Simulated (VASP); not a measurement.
# FeP: how cutoff and mesh change the moments, part 2 of 2

How far do the magnetic moments of FeP depend on cutoff and mesh? The starting structure is a measured crystal structure from the Crystallography Open Database. The reference starts from antiferromagnetic moments, in one pattern that fits into this cell.

VASP 6.6.1.

Results so far: reference 0.71 μB on Fe; a 3×5×3 mesh 0.72 μB on Fe.

**4. Run with an 8×14×8 mesh (continued)**

Level of this step: PBEsol, spin-polarised from an antiferromagnetic start; plane waves and PAW (Fe, P) (VASP).

OUTCAR, selected parts (step 4):

```text
  Total       -7.2440600     -6.8267558     -7.4103536      0.0000000      0.0000000      0.0000000
  in kB     -124.8800099   -117.6861223   -127.7467376      0.0000000      0.0000000      0.0000000
  external PRESSURE =    -123.4376232 kB  Pullay stress =       0.0000000 kB

 POSITION                                       TOTAL-FORCE (eV/Angst)
 -----------------------------------------------------------------------------------
      2.56756      2.31975      1.73790         0.178722      0.000000     -0.215769
      2.61944      0.77325      4.05510        -0.178722      0.000000      0.215769
      0.02594      0.77325      4.63440        -0.178722     -0.000000     -0.215769
      5.16106      2.31975      1.15860         0.178722      0.000000      0.215769
      1.60797      2.31975      5.38749        -0.161467     -0.000000      0.147867
      3.57903      0.77325      0.40551         0.161467      0.000000     -0.147867
      0.98553      0.77325      2.49099         0.161467     -0.000000      0.147867
      4.20147      2.31975      3.30201        -0.161467      0.000000     -0.147867
 -----------------------------------------------------------------------------------
    total drift:                                0.000000     -0.000000     -0.000000

  FREE ENERGIE OF THE ION-ELECTRON SYSTEM (eV)
  ---------------------------------------------------
  free  energy   TOTEN  =       -64.5872200857 eV

  energy  without entropy=      -64.5959192764  energy(sigma->0) =      -64.59011982

 magnetization (x)
# of ion       s       p       d       tot
------------------------------------------
    1        0.009   0.008   0.690   0.706
    2       -0.009  -0.008  -0.690  -0.706
    3        0.009   0.008   0.690   0.706
    4       -0.009  -0.008  -0.690  -0.706
    5        0.002  -0.001   0.000   0.001
    6       -0.002   0.001   0.000  -0.001
    7        0.002  -0.001   0.000   0.001
    8       -0.002   0.001   0.000  -0.001
--------------------------------------------------
tot          0.000   0.000   0.000   0.000

[... 1 part as in an earlier step ...]

[... 2 further parts left out ...]
[key lines of the parts left out:]
E-fermi :   8.9840
```

An 8×14×8 mesh: the moments inside the Fe spheres have a mean size of 0.71 μB, and the cell carries 0.00 μB, with no gap.

**5. Run with a cutoff of 550 eV**

Against step 2 the input has ENCUT = 550.

Input file INCAR:

```
SYSTEM = FeP
PREC = Accurate
ENCUT = 550
EDIFF = 1E-06
NELM = 150
ISMEAR = 1
SIGMA = 0.15
LREAL = .FALSE.
ALGO = Normal
GGA = PS
NBANDS = 38
ISPIN = 2
MAGMOM = 3 -3 3 -3 0 0 0 0
LMAXMIX = 4
LORBIT = 11
LWAVE = .FALSE.
LCHARG = .FALSE.
KPAR = 4
```

Input file POSCAR:

```
FeP
1.0
    5.1870000000      0.0000000000      0.0000000000
    0.0000000000      3.0930000000      0.0000000000
    0.0000000000      0.0000000000      5.7930000000
Fe P
4 4
Direct
    0.4950000000      0.7500000000      0.3000000000
    0.5050000000      0.2500000000      0.7000000000
    0.0050000000      0.2500000000      0.8000000000
    0.9950000000      0.7500000000      0.2000000000
    0.3100000000      0.7500000000      0.9300000000
    0.6900000000      0.2500000000      0.0700000000
    0.1900000000      0.2500000000      0.4300000000
    0.8100000000      0.7500000000      0.5700000000
```

Input file KPOINTS:

```
Automatic mesh
0
Gamma
6 10 6
0 0 0
```

PAW data sets: Fe and P (PBE family, release 64).

Run with:

```bash
mpirun -np 4 vasp_std
```

The log of the run:

```text
[... set-up lines as in an earlier step ...]
 entering main loop
       N       E                     dE             d eps       ncg     rms          rms(c)
DAV:   1     0.424946850581E+03    0.42495E+03   -0.22593E+04 14592   0.160E+03
DAV:   2    -0.254432102831E+02   -0.45039E+03   -0.42909E+03 14592   0.374E+02
DAV:   3    -0.682544462826E+02   -0.42811E+02   -0.40138E+02 16968   0.131E+02
DAV:   4    -0.708122627031E+02   -0.25578E+01   -0.25225E+01 20004   0.308E+01
[...]
DAV:  14    -0.645863086816E+02    0.10466E-04   -0.33476E-05 22844   0.499E-02    0.318E-02
DAV:  15    -0.645863091537E+02   -0.47207E-06   -0.11295E-05 20282   0.298E-02    0.146E-02
DAV:  16    -0.645863096600E+02   -0.50631E-06   -0.21543E-06 11040   0.137E-02
   1 F= -.64586310E+02 E0= -.64589395E+02  d E =0.925716E-02  mag=     0.0000
```

It took 2.8 min on 4 MPI ranks of AMD EPYC 7R43, shared host; peak memory 2.3 GiB; 11 min of CPU time.

Parts of OUTCAR (step 5):

```text
  Total       -7.0938474     -6.6885947     -7.2554492     -0.0000000      0.0000000      0.0000000
  in kB     -122.2905019   -115.3043694   -125.0763483     -0.0000000      0.0000000      0.0000000
  external PRESSURE =    -120.8904065 kB  Pullay stress =       0.0000000 kB

 POSITION                                       TOTAL-FORCE (eV/Angst)
 -----------------------------------------------------------------------------------
      2.56756      2.31975      1.73790         0.176941      0.000000     -0.214913
      2.61944      0.77325      4.05510        -0.176941     -0.000000      0.214913
      0.02594      0.77325      4.63440        -0.176941     -0.000000     -0.214913
      5.16106      2.31975      1.15860         0.176941     -0.000000      0.214913
      1.60797      2.31975      5.38749        -0.162186     -0.000000      0.146783
      3.57903      0.77325      0.40551         0.162186     -0.000000     -0.146783
      0.98553      0.77325      2.49099         0.162186     -0.000000      0.146783
      4.20147      2.31975      3.30201        -0.162186     -0.000000     -0.146783
 -----------------------------------------------------------------------------------
    total drift:                               -0.000000     -0.000000     -0.000000

  FREE ENERGIE OF THE ION-ELECTRON SYSTEM (eV)
  ---------------------------------------------------
  free  energy   TOTEN  =       -64.5863096600 eV

  energy  without entropy=      -64.5955668198  energy(sigma->0) =      -64.58939538

[... 2 parts as in an earlier step ...]

[... 2 further parts left out ...]
[key lines of the parts left out:]
E-fermi :   8.9845
```

A cutoff of 550 eV: the moments inside the Fe spheres have a mean size of 0.71 μB, and the cell carries 0.00 μB, with no gap.

**6. The runs compared**

```tsv
run	mean size of the moment on Fe (μB)	cell (μB)	gap on the mesh (eV)	core minutes
reference	0.71	0.0	none	15.4
a 3×5×3 mesh	0.72	0.0	none	1.12
an 8×14×8 mesh	0.71	0.0	none	14.7
a cutoff of 550 eV	0.71	0.0	none	11.3
```

Core minutes are wall time times ranks of the run shown, on a shared host.

**7. What came out**

```json
{"mean size of the moment on Fe, reference": "0.71 μB", "mean size of the moment on Fe, a 3×5×3 mesh": "0.72 μB", "mean size of the moment on Fe, an 8×14×8 mesh": "0.71 μB", "mean size of the moment on Fe, a cutoff of 550 eV": "0.71 μB"}
```

The Fe moment is 0.71 μB in the reference and moves most with a 3×5×3 mesh, by +0.012 μB. On finer settings it changes by -0.003 μB with an 8×14×8 mesh and +0.000 μB with a cutoff of 550 eV. The functional and the magnetic order aren't tested here. Further runs on this material are not shown.

[Lines on the potential files, build, host, timing and source positions are cut from VASP's logs without a mark.]

[Logs are printed without paths, hosts, clocks, repeated set-up lines and the standing remarks that a program may print on its own settings, such as how far it seeks lower states.]

[Hosts, paths, dates, database ids (printed as entryN), source tags and the programs' standing remarks are cut or masked in the printed files.]
